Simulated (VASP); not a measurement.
# Hg8SF15 (a cell with a defect) in VASP: single point with PBE

Aim: the single point of Hg8SF15 (a cell with a defect) with PBE.

All numbers are computed with VASP 6.6.1; they aren't measurements. Logs are shortened: lines on timing, memory, paths and dates and some standing lists are left out, and cuts for length are marked.

## Step 1: The structure

The cell holds a defect, 24 atoms: a = 7.835 Å, b = 7.835 Å, c = 7.835 Å, α = 60.00°, β = 60.00°, γ = 60.00°.

## Step 2: Single point, PBE

INCAR

```
  ALGO = Fast
  EDIFF = 1E-6
  ENCUT = 520
  GGA = PE
  ISIF = 2
  ISMEAR = -1
  LASPH = T
  LCHARG = F
  LREAL = Auto
  LWAVE = F
  NBANDS = 122
  NELECT = 208.0
  NELM = 100
  PREC = Accurate
  SIGMA = 0.01
```

KPOINTS

```
k-points
0
Gamma
  3 3 3
```

POSCAR

```
Hg8SF15
1.0
    0.0000000000      5.5400000000      5.5400000000
    5.5400000000      0.0000000000      5.5400000000
    5.5400000000      5.5400000000      0.0000000000
Hg S F
8 1 15
Direct
   -0.0011347735     -0.0011347735     -0.0011347735
   -0.0011347735     -0.0011347735      0.5034043204
   -0.0011347735      0.5034043204     -0.0011347735
   -0.0007902713      0.5002634238      0.5002634238
    0.5034043204     -0.0011347735     -0.0011347735
    0.5002634238     -0.0007902713      0.5002634238
    0.5002634238      0.5002634238     -0.0007902713
    0.5002634238      0.5002634238      0.5002634238
    0.1250000000      0.1250000000      0.1250000000
    0.1238295398      0.1238295398      0.6261704602
    0.1238295398      0.6261704602      0.1238295398
    0.1238295398      0.6261704602      0.6261704602
    0.6261704602      0.1238295398      0.1238295398
    0.6261704602      0.1238295398      0.6261704602
    0.6261704602      0.6261704602      0.1238295398
    0.6250000000      0.6250000000      0.6250000000
    0.3750000000      0.3750000000      0.3750000000
    0.3897038215      0.3897038215      0.8602961785
    0.3897038215      0.8602961785      0.3897038215
    0.3897038215      0.8602961785      0.8602961785
    0.8602961785      0.3897038215      0.3897038215
    0.8602961785      0.3897038215      0.8602961785
    0.8602961785      0.8602961785      0.3897038215
    0.8750000000      0.8750000000      0.8750000000
```

Potentials or basis: VASP PAW PBE potentials, release 64 (Hg, S, F).

Started as:

```console
$ cat potpaw_PBE.64/Hg/POTCAR potpaw_PBE.64/S/POTCAR potpaw_PBE.64/F/POTCAR > POTCAR
$ mpirun -np 1 vasp_std > vasp.out
```

OUTCAR:

```text
EDIFF = 1E-6
   ENCUT = 520
   GGA = PE
   ISIF = 2
   ISMEAR = -1
   LASPH = T
   LREAL = Auto
   NELECT = 208.0
   NELM = 100
   PREC = Accurate

 ion  position               nearest neighbor table
   1  0.999  0.999  0.999-  24 2.38  11 2.38  13 2.38  10 2.38   9 2.42  22 2.50  23 2.50  20 2.50

   2  0.999  0.999  0.503-  24 2.38  14 2.38  12 2.38  10 2.38   9 2.42  23 2.50  19 2.50  21 2.50

   3  0.999  0.503  0.999-  24 2.38  15 2.38  12 2.38  11 2.38   9 2.42  22 2.50  18 2.50  21 2.50

   4  0.999  0.500  0.500-  22 2.31  23 2.31  21 2.31  16 2.39  17 2.40  12 2.41  10 2.41  11 2.41

   5  0.503  0.999  0.999-  24 2.38  15 2.38  14 2.38  13 2.38   9 2.42  20 2.50  18 2.50  19 2.50

   6  0.500  0.999  0.500-  20 2.31  23 2.31  19 2.31  16 2.39  17 2.40  14 2.41  10 2.41  13 2.41

   7  0.500  0.500  0.999-  20 2.31  22 2.31  18 2.31  16 2.39  17 2.40  15 2.41  11 2.41  13 2.41

   8  0.500  0.500  0.500-  18 2.31  19 2.31  21 2.31  16 2.39  17 2.40  15 2.41  12 2.41  14 2.41

   9  0.125  0.125  0.125-   2 2.42   3 2.42   5 2.42   1 2.42
  10  0.124  0.124  0.626-   1 2.38   2 2.38   4 2.41   6 2.41
  11  0.124  0.626  0.124-   1 2.38   3 2.38   4 2.41   7 2.41
  12  0.124  0.626  0.626-   2 2.38   3 2.38   4 2.41   8 2.41
  13  0.626  0.124  0.124-   1 2.38   5 2.38   6 2.41   7 2.41
  14  0.626  0.124  0.626-   2 2.38   5 2.38   6 2.41   8 2.41
[... 8 lines left out ...]
  23  0.860  0.860  0.390-   4 2.31   6 2.31   2 2.50   1 2.50
  24  0.875  0.875  0.875-   1 2.38   2 2.38   3 2.38   5 2.38

  LATTYP: Found a face centered cubic cell.
 ALAT       =    11.0800000000

  Lattice vectors:

 A1 = (   0.0000000000,   5.5400000000,   5.5400000000)
 A2 = (   5.5400000000,   0.0000000000,   5.5400000000)
 A3 = (   5.5400000000,   5.5400000000,   0.0000000000)

Analysis of symmetry for initial positions (statically):
=====================================================================
 Subroutine PRICEL returns:
 Original cell was already a primitive cell.

 Routine SETGRP: Setting up the symmetry group for a
 face centered cubic supercell.

 Subroutine GETGRP returns: Found 24 space group operations
 (whereof  6 operations were pure point group operations)
 out of a pool of 48 trial point group operations.

The static configuration has the point symmetry C_3v.
 The point group associated with its full space group is T_d .

Analysis of symmetry for dynamics (positions and initial velocities):
=====================================================================
 Subroutine PRICEL returns:
 Original cell was already a primitive cell.

 Routine SETGRP: Setting up the symmetry group for a
 face centered cubic supercell.

 Subroutine GETGRP returns: Found 24 space group operations
 (whereof  6 operations were pure point group operations)
 out of a pool of 48 trial point group operations.

The dynamic configuration has the point symmetry C_3v.
 The point group associated with its full space group is T_d .

 Subroutine INISYM returns: Found 24 space group operations
 (whereof  6 operations are pure point group operations),
 and found     1 'primitive' translations

----------------------------------------------------------------------------------------

                                     Primitive cell

  volume of cell :     340.0629

  direct lattice vectors                    reciprocal lattice vectors
     0.000000000  5.540000000  5.540000000    -0.090252708  0.090252708  0.090252708
     5.540000000  0.000000000  5.540000000     0.090252708 -0.090252708  0.090252708
     5.540000000  5.540000000  0.000000000     0.090252708  0.090252708 -0.090252708

  length of vectors
     7.834743136  7.834743136  7.834743136     0.156322275  0.156322275  0.156322275

  position of ions in fractional coordinates (direct lattice)
     0.998865227  0.998865227  0.998865227
     0.998865227  0.998865227  0.503404320
     0.998865227  0.503404320  0.998865227
     0.999209729  0.500263424  0.500263424
     0.503404320  0.998865227  0.998865227
     0.500263424  0.999209729  0.500263424
[... 16 lines left out ...]
     0.860296179  0.860296179  0.389703821
     0.875000000  0.875000000  0.875000000

  ion indices of the primitive-cell ions
   primitive index   ion index
                 1           1
                 2           2
                 3           3
                 4           4
                 5           5
                 6           6
[... 16 lines left out ...]
                23          23
                24          24

----------------------------------------------------------------------------------------

 KPOINTS: k-points

Automatic generation of k-mesh.
 Grid dimensions read from file:
 generate k-points for:    3    3    3

 Generating k-lattice:

  Cartesian coordinates                     Fractional coordinates (reciprocal lattice)
    -0.030084236  0.030084236  0.030084236     0.333333333  0.000000000  0.000000000
     0.030084236 -0.030084236  0.030084236     0.000000000  0.333333333  0.000000000
     0.030084236  0.030084236 -0.030084236     0.000000000  0.000000000  0.333333333

  Length of vectors
     0.052107425  0.052107425  0.052107425

  Shift w.r.t. Gamma in fractional coordinates (k-lattice)
     0.000000000  0.000000000  0.000000000

 Subroutine IBZKPT returns following result:
 ===========================================

 Found      4 irreducible k-points:

 Following reciprocal coordinates:
            Coordinates               Weight
  0.000000  0.000000  0.000000      1.000000
  0.333333  0.000000  0.000000      8.000000
  0.333333  0.333333  0.000000      6.000000
 -0.333333  0.333333  0.000000     12.000000
   k-points           NKPTS =      4   k-points in BZ     NKDIM =      4   number of bands    NBANDS=    122
   number of dos      NEDOS =    301   number of ions     NIONS =     24
   total plane-waves  NPLWV = 216000
   dimension x,y,z NGX =    60 NGY =   60 NGZ =   60
   dimension x,y,z NGXF=   120 NGYF=  120 NGZF=  120
   ions per type =               8   1  15
   NGX,Y,Z   is equivalent  to a cutoff of  12.73, 12.73, 12.73 a.u.
   NGXF,Y,Z  is equivalent  to a cutoff of  25.46, 25.46, 25.46 a.u.
 SYSTEM =  unknown system
   PREC   = accura    normal or accurate (medium, high low for compatibility)
   ISTART =      0    job   : 0-new  1-cont  2-samecut
   ICHARG =      2    charge: 1-file 2-atom 10-const
   ISPIN  =      1    spin polarized calculation?
   LNONCOLLINEAR =      F non collinear calculations
   LSORBIT =      F    spin-orbit coupling
   LASPH  =      T    aspherical Exc in radial PAW
   ENCUT  =  520.0 eV  38.22 Ry    6.18 a.u.  14.57 14.57 14.57*2*pi/ulx,y,z
   NELM   =    100;   NELMIN=  2; NELMDL= -5     # of ELM steps
   EDIFF  = 0.1E-05   stopping-criterion for ELM
   LREAL  =      T    real-space projection
   EDIFFG = 0.1E-04   stopping-criterion for IOM
   NSW    =      0    number of steps for IOM
   IBRION =     -1    ionic relax: 0-MD 1-quasi-New 2-CG
   NFREE  =      0    steps in history (QN), initial steepest desc. (CG)
   ISIF   =      2    stress and relaxation
   ISYM   =      2    0-nonsym 1-usesym 2-fastsym
   POTIM  = 0.5000    time-step for ionic-motion
   TEBEG  =    0.0;   TEEND  =   0.0 temperature during run
   PSTRESS=    0.0 pullay stress
   NELECT =     208.0000    total number of electrons
   NUPDOWN=      -1.0000    fix difference up-down
   EMIN   =  10.00;   EMAX   =-10.00  energy-range for DOS
   EFERMI =   0.00;   METHOD = LEGACY
   ISMEAR =    -1;   SIGMA  =   0.01  broadening in eV -4-tet -1-fermi 0-gaus
   EFERMI_NEDOS =   21; number of points for ismear=-14 and -15
   IALGO  =     68    algorithm
   IMIX   =      4    mixing-type and parameters
     AMIX     =   0.40;   BMIX     =  1.00
     AMIX_MAG =   1.60;   BMIX_MAG =  1.00
  volume/ion in A,a.u.               =      14.17        95.62
  Fermi-wavevector in a.u.,A,eV,Ry     =   1.389663  2.626082 26.275073  1.931163
  Thomas-Fermi vector in A             =   2.513672
   LORBIT       =      0    0 simple, 1 ext, 2 COOP (PROOUT), +10 PAW based schemes
   GGA     = PE    functional components
   LHFCALC =     F    Hartree Fock is set to
   AEXX    =    0.0000 exact exchange contribution
   IVDW    =     0    specifies the selected vdW correction
   LEPSILON=     F    determine dielectric tensor
   LRPA    =     F    only Hartree local field effects (RPA)
 non-spin polarized calculation
 RMM-DIIS sequential band-by-band and
  energy-cutoff  :      520.00
  volume of cell :      340.06
 maximum number of plane-waves:      9257
 NGX is ok and might be reduce to    60
   NGX = 29   NGY = 29   NGZ = 29

 number of electron     208.0000008 magnetization

 Free energy of the ion-electron system (eV)
  ---------------------------------------------------
  ext. energy  EPLUGINS =         0.00000000
  ---------------------------------------------------
  free energy    TOTEN  =       -61.33911671 eV

  energy without entropy =      -61.33911670  energy(sigma->0) =      -61.33911670

 E-fermi :   0.6628     XC(G=0): -10.4023

 val. band max:        0.5061123698   @ k =   0.0000   0.0000   0.0000
 cond. band min:       0.8085491153   @ k =   0.0000   0.0000   0.0000
 fundamental gap:      0.3024367455
 Fermi energy:         0.6628425284

 k-point     1 :       0.0000    0.0000    0.0000
  band No.  band energies     occupation
      1     -21.9205      2.00000
      2     -21.4418      2.00000
      3     -21.1517      2.00000
      4     -21.1517      2.00000
      5     -21.1452      2.00000
      6     -21.1452      2.00000
[... 108 lines left out ...]
    115       8.0409      0.00000
    116       8.0409      0.00000

 k-point     2 :       0.3333    0.0000    0.0000
  band No.  band energies     occupation
      1     -21.9131      2.00000
      2     -21.4101      2.00000
      3     -21.2249      2.00000
      4     -21.1555      2.00000
      5     -21.1555      2.00000
      6     -21.1506      2.00000
[... 108 lines left out ...]
    115       8.0998      0.00000
    116       8.2823      0.00000

 k-point     3 :       0.3333    0.3333    0.0000
  band No.  band energies     occupation
      1     -21.9114      2.00000
      2     -21.3918      2.00000
      3     -21.2292      2.00000
      4     -21.1883      2.00000
      5     -21.1883      2.00000
      6     -21.1495      2.00000
[... 108 lines left out ...]
    115       8.2620      0.00000
    116       8.3054      0.00000

 k-point     4 :      -0.3333    0.3333    0.0000
  band No.  band energies     occupation
      1     -21.9091      2.00000
      2     -21.3701      2.00000
      3     -21.2516      2.00000
      4     -21.2149      2.00000
      5     -21.1879      2.00000
      6     -21.1377      2.00000
[... 108 lines left out ...]
    115       8.3818      0.00000
    116       8.6447      0.00000
 [bands above 116 left out]

------------------------ aborting loop because EDIFF is reached ----------------------------------------

  FORCE on cell =-STRESS in cart. coord.  units (eV):
  Direction    XX          YY          ZZ          XY          YZ          ZX
  --------------------------------------------------------------------------------------
  -------------------------------------------------------------------------------------
  Total       31.5352322     31.5352322     31.5352322     -0.0000000     -0.0000000      0.0000000
  in kB      148.5755431    148.5755431    148.5755431     -0.0000000     -0.0000000      0.0000000
  external PRESSURE =     148.5755431 kB  Pullay stress =       0.0000000 kB

 VOLUME and BASIS-vectors are now :
 -----------------------------------------------------------------------------
  energy-cutoff  :      520.00
  volume of cell :      340.06
      direct lattice vectors                 reciprocal lattice vectors
     0.000000000  5.540000000  5.540000000    -0.090252708  0.090252708  0.090252708
     5.540000000  0.000000000  5.540000000     0.090252708 -0.090252708  0.090252708
     5.540000000  5.540000000  0.000000000     0.090252708  0.090252708 -0.090252708

 POSITION                                       TOTAL-FORCE (eV/Angst)
 -----------------------------------------------------------------------------------
     11.06743     11.06743     11.06743        -0.004528     -0.004528     -0.004528
      8.32257      8.32257     11.06743         0.004528      0.004528     -0.004528
      8.32257     11.06743      8.32257         0.004528     -0.004528      0.004528
      5.54292      8.30708      8.30708        -0.013067      0.013067      0.013067
     11.06743      8.32257      8.32257        -0.004528      0.004528      0.004528
      8.30708      5.54292      8.30708         0.013067     -0.013067      0.013067
[... 16 lines left out ...]
      6.92500      6.92500      9.53208        -0.000000     -0.000000      0.025140
      9.69500      9.69500      9.69500         0.000000      0.000000      0.000000
 -----------------------------------------------------------------------------------
    total drift:                                0.000002      0.000002      0.000001

  FREE ENERGIE OF THE ION-ELECTRON SYSTEM (eV)
  ---------------------------------------------------
  free  energy   TOTEN  =       -61.3391167084 eV

  energy  without entropy=      -61.3391166971  energy(sigma->0) =      -61.33911670
```

Wall time 3.4 min (1 thread of Intel Xeon Platinum 8559C (Emerald Rapids), shared host); peak memory 0.54 GiB.

What came out:

| Property | Result |
| --- | --- |
| Free energy | -61.3391 eV |
| Largest force | 0.025 eV/Å |
| Band gap on the k mesh | 0.30 eV, direct |

Forces in eV/Å, atoms in the order of the input:
```
Hg  -0.005 -0.005 -0.005
Hg   0.005  0.005 -0.005
Hg   0.005 -0.005  0.005
Hg  -0.013  0.013  0.013
Hg  -0.005  0.005  0.005
Hg   0.013 -0.013  0.013
Hg   0.013  0.013 -0.013
Hg  -0.013 -0.013 -0.013
S    0.000  0.000  0.000
F    0.000  0.000 -0.008
F    0.000 -0.008  0.000
F    0.008  0.000  0.000
F   -0.008  0.000  0.000
F    0.000  0.008  0.000
F    0.000  0.000  0.008
F    0.000  0.000  0.000
F    0.000  0.000  0.000
F    0.000  0.000 -0.025
F    0.000 -0.025  0.000
F    0.025  0.000  0.000
F   -0.025  0.000  0.000
F    0.000  0.025  0.000
F    0.000  0.000  0.025
F    0.000  0.000  0.000
```

Caveat: the cell carries a net charge on a neutralising background, which shifts energy and pressure; the cell is charged against a uniform background, so pressure and absolute levels hang on convention; spin-orbit coupling is left out, which moves the levels of the heavy elements.
